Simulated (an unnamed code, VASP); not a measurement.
# Cross-check of TiS2 between VASP and the unnamed code, part 2 of 2

Aim: how closely do two programs agree when they are given the same cell, functional and k mesh? The cell is taken from a series of runs on this material, whose earlier steps may have relaxed, scaled, displaced or heated it; both programs get it as it stands.

VASP 6.6.1 and the unnamed code.

So far: The starting structure; the unnamed code: zone-centre phonons, PBEsol with D3(BJ).

### Step 3. VASP: zone-centre phonons, PBEsol with D3(BJ)

Level of this step: PBEsol with D3(BJ), no spin polarisation; plane waves and PAW (S, Ti_sv) (VASP).

The same cell, functional, mesh and smearing now go to VASP, with its own data sets.

Lines of VASP's logs that name or quote its potential files are left out.

The input, INCAR:

```
SYSTEM = TiS2
PREC = Accurate
ENCUT = 500
EDIFF = 1E-08
NELM = 120
ISMEAR = 1
SIGMA = 0.2
LREAL = .FALSE.
ALGO = Normal
GGA = PS
IVDW = 12
NBANDS = 18
LASPH = .TRUE.
LORBIT = 11
LWAVE = .FALSE.
LCHARG = .FALSE.
ISIF = 2
IBRION = 6
NFREE = 2
POTIM = 0.015
NSW = 1
GGA_COMPAT = .FALSE.
KPAR = 2
```

The input, POSCAR:

```
TiS2
1.0
    3.2189773615      0.0000000000      0.0000000000
   -1.6094886808      2.7877161693      0.0000000000
    0.0000000000      0.0000000000      5.1589657760
S Ti
2 1
Direct
    0.3333333333      0.6666666667      0.2809689619
    0.6666666667      0.3333333333      0.7190310381
    0.0000000000      0.0000000000      0.0000000000
```

The input, KPOINTS:

```
Automatic mesh
0
Gamma
15 15 8
0 0 0
```

The projector-augmented-wave data sets are S and Ti_sv (PBE family, release 64).

On the command line:

```sh
$ mpirun -np 2 vasp_std
```

Numbers of over 12 decimals in the logs are rounded to 6 here.

What it wrote:

```text
[banner, memory and clock lines left out]
running    2 mpi-ranks, on    1 nodes
 distrk:  each k-point on    1 cores,    2 groups
 distr:  one band on    1 cores,    1 groups

 POSCAR found type information on POSCAR S Ti
 POSCAR found :  2 types and       3 ions
|                                                                             |
|               ----> ADVICE to this user running VASP <----                  |
|                                                                             |
|     You enforced a specific xc type in the INCAR file but a different       |
|     [... a line on the potential file left out ...]
|     I HOPE YOU KNOW WHAT YOU ARE DOING!                                     |
|                                                                             |

 LDA part: xc-table for (Slater+PW92), standard interpolation
 POSCAR, INCAR and KPOINTS ok, starting setup
 FFT: planning ... GRIDC
 FFT: planning ... GRID_SOFT
 FFT: planning ... GRID
 WAVECAR not read
 entering main loop
       N       E                     dE             d eps       ncg     rms          rms(c)
DAV:   1     0.207372215018E+03    0.20737E+03   -0.11645E+04  6912   0.136E+03
DAV:   2    -0.311679559727E+01   -0.21049E+03   -0.20473E+03  7192   0.361E+02
DAV:   3    -0.230272466559E+02   -0.19910E+02   -0.19331E+02  9844   0.102E+02
DAV:   4    -0.237734132952E+02   -0.74617E+00   -0.74488E+00  8968   0.185E+01
DAV:   5    -0.237973054626E+02   -0.23892E-01   -0.23886E-01 10146   0.317E+00    0.169E+01
DAV:   6    -0.218400444661E+02    0.19573E+01   -0.26300E+01  8524   0.447E+01    0.989E+00
DAV:   7    -0.210999734082E+02    0.74007E+00   -0.12898E+01  8922   0.271E+01    0.630E+00
DAV:   8    -0.209307564375E+02    0.16922E+00   -0.19213E+00  8438   0.118E+01    0.201E+00
DAV:   9    -0.209121658743E+02    0.18591E-01   -0.19532E-01  8652   0.393E+00    0.667E-01
DAV:  10    -0.209126723442E+02   -0.50647E-03   -0.11373E-02  8050   0.886E-01    0.244E-01
DAV:  11    -0.209128796915E+02   -0.20735E-03   -0.20818E-03  8656   0.354E-01    0.198E-01
DAV:  12    -0.209125751543E+02    0.30454E-03   -0.80261E-04  8956   0.215E-01    0.771E-02
DAV:  13    -0.209125526765E+02    0.22478E-04   -0.22981E-04  8970   0.121E-01    0.283E-02
DAV:  14    -0.209125507606E+02    0.19159E-05   -0.14345E-05  7574   0.280E-02    0.106E-02
DAV:  15    -0.209125511620E+02   -0.40144E-06   -0.81700E-07  8472   0.641E-03    0.483E-03
DAV:  16    -0.209125512315E+02   -0.69458E-07   -0.65658E-08  8272   0.216E-03    0.116E-03
DAV:  17    -0.209125511885E+02    0.42981E-07   -0.34096E-08  5970   0.134E-03    0.422E-04
DAV:  18    -0.209125511776E+02    0.10868E-07   -0.42239E-09  4134   0.677E-04    0.136E-04
DAV:  19    -0.209125511739E+02    0.37726E-08   -0.11114E-09  3994   0.353E-04
   1 F= -.22158271E+02 E0= -.22158001E+02  d E =-.810492E-03
[... from here on, the cycles between the ionic steps are left out ...]
   2 F= -.22157660E+02 E0= -.22157395E+02  d E =-.796405E-03
   3 F= -.22157660E+02 E0= -.22157395E+02  d E =-.796426E-03
   4 F= -.22156783E+02 E0= -.22156504E+02  d E =-.839109E-03
   5 F= -.22156734E+02 E0= -.22156480E+02  d E =-.762864E-03
   6 F= -.22157629E+02 E0= -.22157376E+02  d E =-.759325E-03
   7 F= -.22157629E+02 E0= -.22157376E+02  d E =-.759285E-03
   8 F= -.22156071E+02 E0= -.22155813E+02  d E =-.776119E-03
 Finite differences progress:
  Degree of freedom:   4/  4
  Displacement:        1/  2
  Total:               7/  8
 bond charge predicted
       N       E                     dE             d eps       ncg     rms          rms(c)
DAV:   1    -0.208824018818E+02    0.27951E-01   -0.25653E+00  8894   0.370E+01    0.463E-01
DAV:   2    -0.209102820147E+02   -0.27880E-01   -0.30727E-01  6914   0.464E+00    0.200E-01
DAV:   3    -0.209104148842E+02   -0.13287E-03   -0.54089E-03  8970   0.663E-01    0.118E-01
DAV:   4    -0.209103880694E+02    0.26815E-04   -0.11833E-03  8792   0.279E-01    0.807E-02
DAV:   5    -0.209103514655E+02    0.36604E-04   -0.29422E-04  9018   0.143E-01    0.362E-02
DAV:   6    -0.209103526262E+02   -0.11608E-05   -0.17123E-05  8506   0.337E-02    0.224E-02
DAV:   7    -0.209103524283E+02    0.19794E-06   -0.25040E-06  8610   0.129E-02    0.663E-03
DAV:   8    -0.209103524155E+02    0.12814E-07   -0.67998E-07  8892   0.620E-03    0.131E-03
DAV:   9    -0.209103523940E+02    0.21450E-07   -0.12890E-07  7982   0.283E-03    0.155E-03
DAV:  10    -0.209103523921E+02    0.19363E-08   -0.75018E-09  4278   0.610E-04
   9 F= -.22156071E+02 E0= -.22155813E+02  d E =-.776109E-03
 Finite differences progress:
  Degree of freedom:   4/  4
  Displacement:        2/  2
  Total:               8/  8
```

Parts of OUTCAR (step 3):

```text
ion  position               nearest neighbor table
   1  0.333  0.667  0.281-   3 2.36   3 2.36   3 2.36
   2  0.667  0.333  0.719-   3 2.36   3 2.36   3 2.36
   3  0.000  0.000  0.000-   1 2.36   2 2.36   2 2.36   1 2.36   2 2.36   1 2.36

  LATTYP: Found a hexagonal cell.
 ALAT       =     3.2189773615
 C/A-ratio  =     1.6026722765

 Subroutine GETGRP returns: Found 12 space group operations
 (whereof 12 operations were pure point group operations)

The static configuration has the point symmetry D_3d.

 Found    192 irreducible k-points:

   k-points           NKPTS =    192   k-points in BZ     NKDIM =    192   number of bands    NBANDS=     18

   dimension x,y,z NGX =    24 NGY =   24 NGZ =   40
   dimension x,y,z NGXF=    48 NGYF=   48 NGZF=   80

   ENCUT  =  500.0 eV  36.75 Ry    6.06 a.u.   5.87  5.87  9.41*2*pi/ulx,y,z

   NELECT =      24.0000    total number of electrons

 k-points in reciprocal lattice and weights: Automatic mesh
   0.00000000  0.00000000  0.00000000       0.001
   0.06666667 -0.00000000  0.00000000       0.003
   0.13333333 -0.00000000  0.00000000       0.003
   0.20000000 -0.00000000  0.00000000       0.003
   0.26666667 -0.00000000  0.00000000       0.003
   0.33333333 -0.00000000  0.00000000       0.003
   0.40000000 -0.00000000  0.00000000       0.003
   0.46666667 -0.00000000  0.00000000       0.003
   0.06666667  0.06666667  0.00000000       0.003
[...]
0.33333333  0.26666667  0.50000000       0.007
   0.33333333  0.33333333  0.50000000       0.001

 Edisp (eV)   -1.24572

 average (electrostatic) potential at core
       1 -83.4332       2 -83.4790       3 -72.8621

 E-fermi :   8.0038

 k-point     1 :       0.0000    0.0000    0.0000
  band No.  band energies     occupation
    ...
      5      -6.9620      2.00000
      6      -4.1627      2.00000
      7       1.3334      2.00000
      8       5.2932      2.00000
      9       5.2932      2.00000
     10       8.5499     -0.00078
     11       8.5499     -0.00078
     12       8.7502     -0.00000
     13       8.7710     -0.00000
     14       8.7710     -0.00000
    ...

 k-point     2 :       0.0667   -0.0000    0.0000
  band No.  band energies     occupation
    ...
      6      -4.1504      2.00000
      7       1.4133      2.00000
      8       5.1691      2.00000
      9       5.3124      2.00000
     10       7.8600      1.93276
     11       8.1094      0.22964
     12       8.6760     -0.00002
     13       8.7835     -0.00000
     14       9.1471     -0.00000
     15       9.1504     -0.00000
    ...

 k-point     3 :       0.1333   -0.0000    0.0000
  band No.  band energies     occupation
    ...
      7       1.6472      2.00000
      8       4.8476      2.00000
      9       5.3622      2.00000
     10       6.8007      2.00000
     11       7.5821      2.01108
     12       8.2548     -0.07064
     13       8.6659     -0.00003
     14       9.4448     -0.00000
     15       9.4875     -0.00000
     16      11.6391     -0.00000
    ...

 Edisp (eV)   -1.24572

  Total       1.77719     1.77719     1.80874    -0.00000     0.00000     0.00000
  in kB      61.50555    61.50555    62.59743    -0.00000     0.00000     0.00000
  external pressure =       61.87 kB  Pullay stress =        0.00 kB

  energy-cutoff  :      500.00
  volume of cell :       46.29
      direct lattice vectors                 reciprocal lattice vectors
     3.218977361  0.000000000  0.000000000     0.310657668  0.179358288  0.000000000
    -1.609488681  2.787716169  0.000000000     0.000000000  0.358716576  0.000000000
     0.000000000  0.000000000  5.158965776     0.000000000  0.000000000  0.193837301

 POSITION                                       TOTAL-FORCE (eV/Angst)
 -----------------------------------------------------------------------------------
     -0.00000      1.85848      1.44951         0.000000     -0.000000     -0.144218
      1.60949      0.92924      3.70946         0.000000     -0.000000     -0.149045
      0.00000      0.00000     -0.01500        -0.000000      0.000000      0.293262
 -----------------------------------------------------------------------------------
    total drift:                                0.000001     -0.000000      0.000335

  FREE ENERGIE OF THE ION-ELECTRON SYSTEM (eV)
  ---------------------------------------------------
  free  energy   TOTEN  =       -22.1560712146 eV

  energy  without entropy=      -22.1552951053  energy(sigma->0) =      -22.15581251

 Eigenvectors and eigenvalues of the dynamical matrix
 ----------------------------------------------------

   1 f  =   13.200425 THz    82.940718 2PiTHz  440.318791 cm-1    54.592548 meV
             X         Y         Z           dx          dy          dz
     -0.000000  1.858477  1.449509     0.000000   -0.000000    0.462228
      1.609489  0.929239  3.709457     0.000000   -0.000000    0.462228
      0.000000  0.000000  0.000000    -0.000000    0.000000   -0.756764

   2 f  =   11.420929 THz    71.759816 2PiTHz  380.961197 cm-1    47.233147 meV
             X         Y         Z           dx          dy          dz
     -0.000000  1.858477  1.449509     0.000000   -0.000000    0.707107
      1.609489  0.929239  3.709457    -0.000000   -0.000000   -0.707107
      0.000000  0.000000  0.000000    -0.000000    0.000000   -0.000000

   3 f  =    7.804625 THz    49.037907 2PiTHz  260.334280 cm-1    32.277322 meV
             X         Y         Z           dx          dy          dz
     -0.000000  1.858477  1.449509    -0.330808    0.624953    0.000000
      1.609489  0.929239  3.709457     0.330808   -0.624953   -0.000000
      0.000000  0.000000  0.000000    -0.000000    0.000000    0.000000

   4 f  =    7.804625 THz    49.037907 2PiTHz  260.334280 cm-1    32.277322 meV
             X         Y         Z           dx          dy          dz
     -0.000000  1.858477  1.449509     0.624953    0.330808   -0.000000
      1.609489  0.929239  3.709457    -0.624953   -0.330808    0.000000
      0.000000  0.000000  0.000000    -0.000000   -0.000000   -0.000000

   5 f  =    7.143140 THz    44.881672 2PiTHz  238.269500 cm-1    29.541640 meV
             X         Y         Z           dx          dy          dz
     -0.000000  1.858477  1.449509     0.216312   -0.408659    0.000000
      1.609489  0.929239  3.709457     0.216312   -0.408659    0.000000
      0.000000  0.000000  0.000000    -0.353947    0.668682    0.000000

   6 f  =    7.143140 THz    44.881672 2PiTHz  238.269500 cm-1    29.541640 meV
             X         Y         Z           dx          dy          dz
     -0.000000  1.858477  1.449509    -0.408659   -0.216312    0.000000
      1.609489  0.929239  3.709457    -0.408659   -0.216312    0.000000
      0.000000  0.000000  0.000000     0.668682    0.353947    0.000000

   7 f/i=    0.000952 THz     0.005979 2PiTHz    0.031739 cm-1     0.003935 meV
             X         Y         Z           dx          dy          dz
     -0.000000  1.858477  1.449509     0.033183    0.533953    0.000000
      1.609489  0.929239  3.709457     0.033183    0.533953    0.000000
      0.000000  0.000000  0.000000     0.040558    0.652642    0.000000

   8 f/i=    0.000952 THz     0.005979 2PiTHz    0.031739 cm-1     0.003935 meV
             X         Y         Z           dx          dy          dz
     -0.000000  1.858477  1.449509    -0.533953    0.033183    0.000000
      1.609489  0.929239  3.709457    -0.533953    0.033183    0.000000
      0.000000  0.000000  0.000000    -0.652642    0.040558    0.000000

   9 f/i=    0.001938 THz     0.012179 2PiTHz    0.064655 cm-1     0.008016 meV
             X         Y         Z           dx          dy          dz
     -0.000000  1.858477  1.449509     0.000000   -0.000000    0.535113
      1.609489  0.929239  3.709457     0.000000   -0.000000    0.535113
      0.000000  0.000000  0.000000     0.000000   -0.000000    0.653689

 ELASTIC MODULI CONTR FROM IONIC RELAXATION (kBar)
 Direction    XX          YY          ZZ          XY          YZ          ZX
 --------------------------------------------------------------------------------
 XX        -478.2078   -299.5656   -619.6422      0.0000    264.2336     -0.0000
 YY        -299.5656   -478.2078   -619.6422      0.0000   -264.2336      0.0000
 ZZ        -619.6422   -619.6422   -987.3222      0.0000      0.0000      0.0000
 XY           0.0000      0.0000      0.0000    -89.3211      0.0000    264.2336
 YZ         264.2336   -264.2336      0.0000      0.0000   -781.6677      0.0000
 ZX          -0.0000      0.0000      0.0000    264.2336      0.0000   -781.6676
 --------------------------------------------------------------------------------

 total charge
# of ion       s       p       d       tot
------------------------------------------
    1        1.357   2.365   0.000   3.722
    2        1.357   2.365   0.000   3.722
    3        2.204   6.233   1.965  10.403
--------------------------------------------------
tot          4.918  10.963   1.965  17.846

[... 3 further parts left out ...]
```

CONTCAR:

```
TiS2
   1.00000000000000
     3.2189773614999999    0.0000000000000000    0.0000000000000000
    -1.6094886808000000    2.7877161692999999    0.0000000000000000
     0.0000000000000000    0.0000000000000000    5.1589657759999996
  S               Ti
     2     1
Direct
     0.3333333332999970    0.6666666667000030    0.2809689619000011
     0.6666666667000030    0.3333333332999970    0.7190310380999989
     0.0000000000000000    0.0000000000000000   -0.0029075595092686
```

This run has no spin polarisation, so a moment on Ti, if there is one, isn't seen.

Levels, forces or a CONTCAR printed for this step are those of its last displaced cell, not of the structure at rest.

### Step 4. Differences

Known differences besides the potentials themselves: the cutoff is 420 eV in the unnamed code and 500 eV in VASP; the unnamed code makes its cores anew for this functional, VASP keeps those of its PBE data sets; the unnamed code takes the dispersion share of the force constants at frozen C6 weights, VASP differentiates the full forces; VASP uses finite displacements, the unnamed code perturbation theory. Total energies have different zeros and are not compared.

Both answers:

| quantity | unnamed code | VASP | difference |
| --- | --- | --- | --- |
| optical mode 1 to 2 (cm⁻¹) | 238.8 | 238.3 | +0.22 % |
| optical mode 3 to 4 (cm⁻¹) | 260.2 | 260.3 | -0.05 % |
| optical mode 5 (cm⁻¹) | 381.1 | 381.0 | +0.03 % |
| optical mode 6 (cm⁻¹) | 439.6 | 440.3 | -0.17 % |

Modes are paired by rising frequency, not by their patterns, so a pair may set unlike modes beside each other; they are those without the splitting of longitudinal modes.

### Step 5. Outcome

| Property | Result |
| --- | --- |
| r.m.s. difference of the optical zone-centre modes, each program's sorted by frequency (zone-centre phonons, PBEsol with D3(BJ)) | 0.44 cm⁻¹ |

What this shows: The r.m.s. difference of the optical zone-centre modes, each program's sorted by frequency is 0.44 cm⁻¹ (zone-centre phonons, PBEsol with D3(BJ)). How closely two codes agree says nothing of how well the functional describes the real material.

[Lines on the potential files, build, host, timing and source positions are cut from VASP's logs without a mark.]

[Logs are printed without paths, hosts, clocks, repeated set-up lines and the standing remarks that a program may print on its own settings, such as how far it seeks lower states.]

[Hosts, paths, dates, database ids (printed as entryN), source tags and the programs' standing remarks are cut or masked in the printed files.]

[VASP runs that did not converge can be left out without a line of their own.]
